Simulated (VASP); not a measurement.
# TaO2 (P4_2/mnm) in VASP: single point with PBEsol

Aim: the single point of TaO2 with PBEsol.

Program: VASP 6.6.1. These are calculated values, not measurements. Logs are shortened: lines on timing, memory, paths and dates and some standing lists are left out, and cuts for length are marked.

### 1 The cell of the first run

Symmetry: P4_2/mnm, No. 136, tetragonal system. The conventional cell has a = 4.950 Å, b = 4.950 Å, c = 2.850 Å, α = 90.00°, β = 90.00°, γ = 90.00°. Within 2.7 Å of Ta (site symmetry mmm) lie 6 O at 2.01 to 2.06 Å. Within 2.7 Å of O (site symmetry m2m) lie 3 Ta at 2.01 to 2.06 Å.

### 2 Single point, PBEsol

Contents of INCAR:

```
SYSTEM = TaO2
PREC = Accurate
ENCUT = 600
EDIFF = 1E-6
ISMEAR = 0
SIGMA = 0.1
LREAL = .False.
LASPH = .True.
NELM = 120
ALGO = Normal
ISIF = 2
LWAVE = .False.
LCHARG = .False.
GGA = PS
NBANDS = 32
GGA_COMPAT = .False.
```

Contents of KPOINTS:

```
Automatic mesh
0
Gamma
  8 8 12
  0 0 0
```

Contents of POSCAR:

```
TaO2
1.0
    4.9496112633      0.0000000000      0.0000000000
    0.0000000000      4.9496112633      0.0000000000
    0.0000000000      0.0000000000      2.8498583219
Ta O
2 4
Direct
    0.0000000000      0.0000000000      0.5000000000
    0.5000000000      0.5000000000      0.0000000000
    0.7134855302      0.2865144698      0.5000000000
    0.2865144698      0.7134855302      0.5000000000
    0.2134855302      0.2134855302      0.0000000000
    0.7865144698      0.7865144698      0.0000000000
```

Potentials or basis: VASP PAW PBE potentials, release 64 (Ta_pv, O).

The run is started by

```
> cat potpaw_PBE.64/Ta_pv/POTCAR potpaw_PBE.64/O/POTCAR > POTCAR
> mpirun -np 1 vasp_std > vasp.out
```

OUTCAR:

```text
SYSTEM = TaO2
   PREC = Accurate
   ENCUT = 600
   EDIFF = 1E-6
   ISMEAR = 0
   LREAL = .False.
   LASPH = .True.
   NELM = 120
   ISIF = 2
   GGA = PS

 ion  position               nearest neighbor table
   1  0.000  0.000  0.500-   3 2.01   4 2.01   5 2.06   6 2.06   5 2.06   6 2.06
   2  0.500  0.500  0.000-   5 2.01   6 2.01   3 2.06   4 2.06   3 2.06   4 2.06
   3  0.713  0.287  0.500-   1 2.01   2 2.06   2 2.06
   4  0.287  0.713  0.500-   1 2.01   2 2.06   2 2.06
   5  0.213  0.213  0.000-   2 2.01   1 2.06   1 2.06
   6  0.787  0.787  0.000-   2 2.01   1 2.06   1 2.06

  LATTYP: Found a simple tetragonal cell.
 ALAT       =     4.9496112633
 C/A-ratio  =     0.5757741710

  Lattice vectors:

 A1 = (   4.9496112633,   0.0000000000,   0.0000000000)
 A2 = (   0.0000000000,   4.9496112633,   0.0000000000)
 A3 = (   0.0000000000,   0.0000000000,   2.8498583219)

Analysis of symmetry for initial positions (statically):
=====================================================================
 Subroutine PRICEL returns:
 Original cell was already a primitive cell.

 Routine SETGRP: Setting up the symmetry group for a
 simple tetragonal supercell.

 Subroutine GETGRP returns: Found 16 space group operations
 (whereof  8 operations were pure point group operations)
 out of a pool of 16 trial point group operations.

The static configuration has the point symmetry D_2h.
 The point group associated with its full space group is D_4h.

Analysis of symmetry for dynamics (positions and initial velocities):
=====================================================================
 Subroutine PRICEL returns:
 Original cell was already a primitive cell.

 Routine SETGRP: Setting up the symmetry group for a
 simple tetragonal supercell.

 Subroutine GETGRP returns: Found 16 space group operations
 (whereof  8 operations were pure point group operations)
 out of a pool of 16 trial point group operations.

The dynamic configuration has the point symmetry D_2h.
 The point group associated with its full space group is D_4h.

 Subroutine INISYM returns: Found 16 space group operations
 (whereof  8 operations are pure point group operations),
 and found     1 'primitive' translations

----------------------------------------------------------------------------------------

                                     Primitive cell

  volume of cell :      69.8177

  direct lattice vectors                    reciprocal lattice vectors
     4.949611263  0.000000000  0.000000000     0.202036068  0.000000000  0.000000000
     0.000000000  4.949611263  0.000000000     0.000000000  0.202036068  0.000000000
     0.000000000  0.000000000  2.849858322     0.000000000  0.000000000  0.350894637

  length of vectors
     4.949611263  4.949611263  2.849858322     0.202036068  0.202036068  0.350894637

  position of ions in fractional coordinates (direct lattice)
     0.000000000  0.000000000  0.500000000
     0.500000000  0.500000000  0.000000000
     0.713485530  0.286514470  0.500000000
     0.286514470  0.713485530  0.500000000
     0.213485530  0.213485530  0.000000000
     0.786514470  0.786514470  0.000000000

  ion indices of the primitive-cell ions
   primitive index   ion index
                 1           1
                 2           2
                 3           3
                 4           4
                 5           5
                 6           6

----------------------------------------------------------------------------------------

 KPOINTS: Automatic mesh

Automatic generation of k-mesh.
 Grid dimensions read from file:
 generate k-points for:    8    8   12

 Generating k-lattice:

  Cartesian coordinates                     Fractional coordinates (reciprocal lattice)
     0.025254509  0.000000000  0.000000000     0.125000000  0.000000000  0.000000000
     0.000000000  0.025254509  0.000000000     0.000000000  0.125000000  0.000000000
     0.000000000  0.000000000  0.029241220     0.000000000  0.000000000  0.083333333

  Length of vectors
     0.025254509  0.025254509  0.029241220

  Shift w.r.t. Gamma in fractional coordinates (k-lattice)
     0.000000000  0.000000000  0.000000000

 Subroutine IBZKPT returns following result:
 ===========================================

 Found    105 irreducible k-points:

 Following reciprocal coordinates:
            Coordinates               Weight
  0.000000  0.000000  0.000000      1.000000
  0.125000  0.000000  0.000000      4.000000
  0.250000  0.000000  0.000000      4.000000
  0.375000  0.000000  0.000000      4.000000
  0.500000  0.000000  0.000000      2.000000
  0.125000  0.125000  0.000000      4.000000
[... 16 lines left out ...]
  0.375000  0.125000  0.083333     16.000000
  0.500000  0.125000  0.083333      8.000000
 [... further k-points ...]
   k-points           NKPTS =    105   k-points in BZ     NKDIM =    105   number of bands    NBANDS=     32
   number of dos      NEDOS =    301   number of ions     NIONS =      6
   total plane-waves  NPLWV =  38400
   dimension x,y,z NGX =    40 NGY =   40 NGZ =   24
   dimension x,y,z NGXF=    80 NGYF=   80 NGZF=   48
   ions per type =               2   4
   NGX,Y,Z   is equivalent  to a cutoff of  13.44, 13.44, 14.00 a.u.
   NGXF,Y,Z  is equivalent  to a cutoff of  26.87, 26.87, 28.00 a.u.
 SYSTEM =  TaO2
   PREC   = accura    normal or accurate (medium, high low for compatibility)
   ISTART =      0    job   : 0-new  1-cont  2-samecut
   ICHARG =      2    charge: 1-file 2-atom 10-const
   ISPIN  =      1    spin polarized calculation?
   LNONCOLLINEAR =      F non collinear calculations
   LSORBIT =      F    spin-orbit coupling
   LASPH  =      T    aspherical Exc in radial PAW
   ENCUT  =  600.0 eV  44.10 Ry    6.64 a.u.   9.89  9.89  5.69*2*pi/ulx,y,z
   NELM   =    120;   NELMIN=  2; NELMDL= -5     # of ELM steps
   EDIFF  = 0.1E-05   stopping-criterion for ELM
   LREAL  =      F    real-space projection
   EDIFFG = 0.1E-04   stopping-criterion for IOM
   NSW    =      0    number of steps for IOM
   IBRION =     -1    ionic relax: 0-MD 1-quasi-New 2-CG
   NFREE  =      0    steps in history (QN), initial steepest desc. (CG)
   ISIF   =      2    stress and relaxation
   ISYM   =      2    0-nonsym 1-usesym 2-fastsym
   POTIM  = 0.5000    time-step for ionic-motion
   TEBEG  =    0.0;   TEEND  =   0.0 temperature during run
   PSTRESS=    0.0 pullay stress
   NELECT =      46.0000    total number of electrons
   NUPDOWN=      -1.0000    fix difference up-down
   EMIN   =  10.00;   EMAX   =-10.00  energy-range for DOS
   EFERMI =   0.00;   METHOD = LEGACY
   ISMEAR =     0;   SIGMA  =   0.10  broadening in eV -4-tet -1-fermi 0-gaus
   EFERMI_NEDOS =   21; number of points for ismear=-14 and -15
   IALGO  =     38    algorithm
   IMIX   =      4    mixing-type and parameters
     AMIX     =   0.40;   BMIX     =  1.00
     AMIX_MAG =   1.60;   BMIX_MAG =  1.00
  volume/ion in A,a.u.               =      11.64        78.53
  Fermi-wavevector in a.u.,A,eV,Ry     =   1.424532  2.691976 27.610196  2.029292
  Thomas-Fermi vector in A             =   2.545013
   LORBIT       =      0    0 simple, 1 ext, 2 COOP (PROOUT), +10 PAW based schemes
   GGA     = PS    functional components
   LHFCALC =     F    Hartree Fock is set to
   AEXX    =    0.0000 exact exchange contribution
   IVDW    =     0    specifies the selected vdW correction
   LEPSILON=     F    determine dielectric tensor
   LRPA    =     F    only Hartree local field effects (RPA)
 non-spin polarized calculation
 Gauss-broadening in eV      SIGMA  =   0.10
  energy-cutoff  :      600.00
  volume of cell :       69.82
 maximum number of plane-waves:      2368
 NGX is ok and might be reduce to    40
   NGX = 19   NGY = 19   NGZ = 11

 number of electron      45.9999987 magnetization

 Free energy of the ion-electron system (eV)
  ---------------------------------------------------
  ext. energy  EPLUGINS =         0.00000000
  ---------------------------------------------------
  free energy    TOTEN  =       -61.77177864 eV

  energy without entropy =      -61.75544763  energy(sigma->0) =      -61.76361314

 E-fermi :   5.6108     XC(G=0): -11.7307

 val. band max:        5.6074774863   @ k =   0.5000   0.2500   0.4167
 cond. band min:       5.6184877050   @ k =   0.5000   0.1250   0.1667
 fundamental gap:      0.0110102186
 Fermi energy:         5.6107831616

 k-point     1 :       0.0000    0.0000    0.0000
  band No.  band energies     occupation
      1     -30.8337      2.00000
      2     -30.8337      2.00000
      3     -30.5219      2.00000
      4     -30.5219      2.00000
      5     -30.1498      2.00000
      6     -30.1193      2.00000
[... 24 lines left out ...]
     31      11.9455      0.00000
     32      11.9455      0.00000

 k-point     2 :       0.1250    0.0000    0.0000
  band No.  band energies     occupation
      1     -30.8296      2.00000
      2     -30.8294      2.00000
      3     -30.5269      2.00000
      4     -30.5266      2.00000
      5     -30.1486      2.00000
      6     -30.1205      2.00000
[... 24 lines left out ...]
     31      11.8361      0.00000
     32      11.8518      0.00000

 k-point     3 :       0.2500    0.0000    0.0000
  band No.  band energies     occupation
      1     -30.8192      2.00000
      2     -30.8186      2.00000
      3     -30.5394      2.00000
      4     -30.5387      2.00000
      5     -30.1453      2.00000
      6     -30.1238      2.00000
[... 24 lines left out ...]
     31      11.5608      0.00000
     32      11.6058      0.00000

 k-point     4 :       0.3750    0.0000    0.0000
  band No.  band energies     occupation
      1     -30.8076      2.00000
      2     -30.8070      2.00000
      3     -30.5528      2.00000
      4     -30.5520      2.00000
      5     -30.1404      2.00000
      6     -30.1287      2.00000
[... 24 lines left out ...]
     31      11.2679      0.00000
     32      11.3152      0.00000

 k-point     5 :       0.5000    0.0000    0.0000
  band No.  band energies     occupation
      1     -30.8021      2.00000
      2     -30.8021      2.00000
      3     -30.5583      2.00000
      4     -30.5583      2.00000
      5     -30.1345      2.00000
      6     -30.1345      2.00000
[... 584 lines left out ...]
     31      11.4796      0.00000
     32      11.8560      0.00000

 k-point    22 :       0.2500    0.1250    0.0833
  band No.  band energies     occupation
      1     -30.8231      2.00000
      2     -30.8000      2.00000
      3     -30.5399      2.00000
      4     -30.5143      2.00000
      5     -30.2141      2.00000
      6     -30.1954      2.00000
[... 24 lines left out ...]
     31      11.1599      0.00000
     32      11.7216      0.00000

 k-point    23 :       0.3750    0.1250    0.0833
  band No.  band energies     occupation
      1     -30.8136      2.00000
      2     -30.7964      2.00000
      3     -30.5446      2.00000
      4     -30.5256      2.00000
      5     -30.2096      2.00000
      6     -30.1994      2.00000
[... 24 lines left out ...]
     31      10.9283      0.00000
     32      11.4107      0.00000

 k-point    24 :       0.5000    0.1250    0.0833
  band No.  band energies     occupation
      1     -30.8024      2.00000
      2     -30.8024      2.00000
      3     -30.5383      2.00000
      4     -30.5383      2.00000
      5     -30.2044      2.00000
      6     -30.2044      2.00000
[... 24 lines left out ...]
     31      11.0639      0.00000
     32      11.0639      0.00000

 [... further k-points ...]

------------------------ aborting loop because EDIFF is reached ----------------------------------------

  FORCE on cell =-STRESS in cart. coord.  units (eV):
  Direction    XX          YY          ZZ          XY          YZ          ZX
  --------------------------------------------------------------------------------------
  -------------------------------------------------------------------------------------
  Total        0.3369116      0.3369116      0.4056765      0.0000000      0.0000000      0.0000000
  in kB        7.7314526      7.7314526      9.3094698      0.0000000      0.0000000      0.0000000
  external PRESSURE =       8.2574584 kB  Pullay stress =       0.0000000 kB

 VOLUME and BASIS-vectors are now :
 -----------------------------------------------------------------------------
  energy-cutoff  :      600.00
  volume of cell :       69.82
      direct lattice vectors                 reciprocal lattice vectors
     4.949611263  0.000000000  0.000000000     0.202036068  0.000000000  0.000000000
     0.000000000  4.949611263  0.000000000     0.000000000  0.202036068  0.000000000
     0.000000000  0.000000000  2.849858322     0.000000000  0.000000000  0.350894637

 POSITION                                       TOTAL-FORCE (eV/Angst)
 -----------------------------------------------------------------------------------
      0.00000      0.00000      1.42493         0.000000      0.000000     -0.000000
      2.47481      2.47481      0.00000         0.000000      0.000000     -0.000000
      3.53148      1.41814      1.42493        -0.003365      0.003365     -0.000000
      1.41814      3.53148      1.42493         0.003365     -0.003365     -0.000000
      1.05667      1.05667      0.00000        -0.003365     -0.003365      0.000000
      3.89294      3.89294      0.00000         0.003365      0.003365     -0.000000
 -----------------------------------------------------------------------------------
    total drift:                                0.000000     -0.000000     -0.000000

  FREE ENERGIE OF THE ION-ELECTRON SYSTEM (eV)
  ---------------------------------------------------
  free  energy   TOTEN  =       -61.7717786436 eV

  energy  without entropy=      -61.7554476324  energy(sigma->0) =      -61.76361314
```

It took 4.1 min on 1 thread of Intel Xeon (Emerald Rapids), shared host; peak memory 0.35 GiB.

What came out:

```yaml
Free_energy: -61.7718 eV
Pressure: 0.8 GPa
Largest_force: 0.005 eV/Å
Band_gap_on_the_k_mesh: zero (bands 23 and 24 overlap by 2.77 eV)
```

Forces in eV/Å, atoms in the order of the input:
```
Ta   0.000  0.000  0.000
Ta   0.000  0.000  0.000
O   -0.003  0.003  0.000
O    0.003 -0.003  0.000
O   -0.003 -0.003  0.000
O    0.003  0.003  0.000
```

Levels at points of the mesh, in eV from the Fermi level:
```csv
k point,band 19,band 20,band 21,band 22,band 23,band 24,band 25,band 26,band 27,band 28
"(0.00, 0.00, 0.00)",-4.02,-4.02,-3.74,-3.23,-1.77,-1.38,0.44,1.75,1.75,2.89
"(0.50, 0.00, 0.00)",-4.47,-4.47,-3.97,-3.97,-0.78,-0.78,2.30,2.30,2.55,2.55
"(0.50, 0.50, 0.00)",-4.75,-4.75,-4.07,-4.07,-1.61,-1.61,1.81,1.81,2.71,2.71
"(0.00, 0.00, 0.50)",-5.52,-5.52,-4.49,-4.49,1.16,1.16,1.58,1.58,4.30,4.30
"(0.50, 0.00, 0.50)",-5.10,-5.10,-4.33,-4.33,-0.57,-0.57,2.21,2.21,4.31,4.31
"(0.50, 0.50, 0.50)",-4.70,-4.70,-3.91,-3.91,0.67,0.67,1.08,1.08,4.32,4.32
```

Caveat: the PAW data sets were made with another functional, which shifts forces and pressure a little; spin-orbit coupling is left out, which moves the levels of the heavy elements.
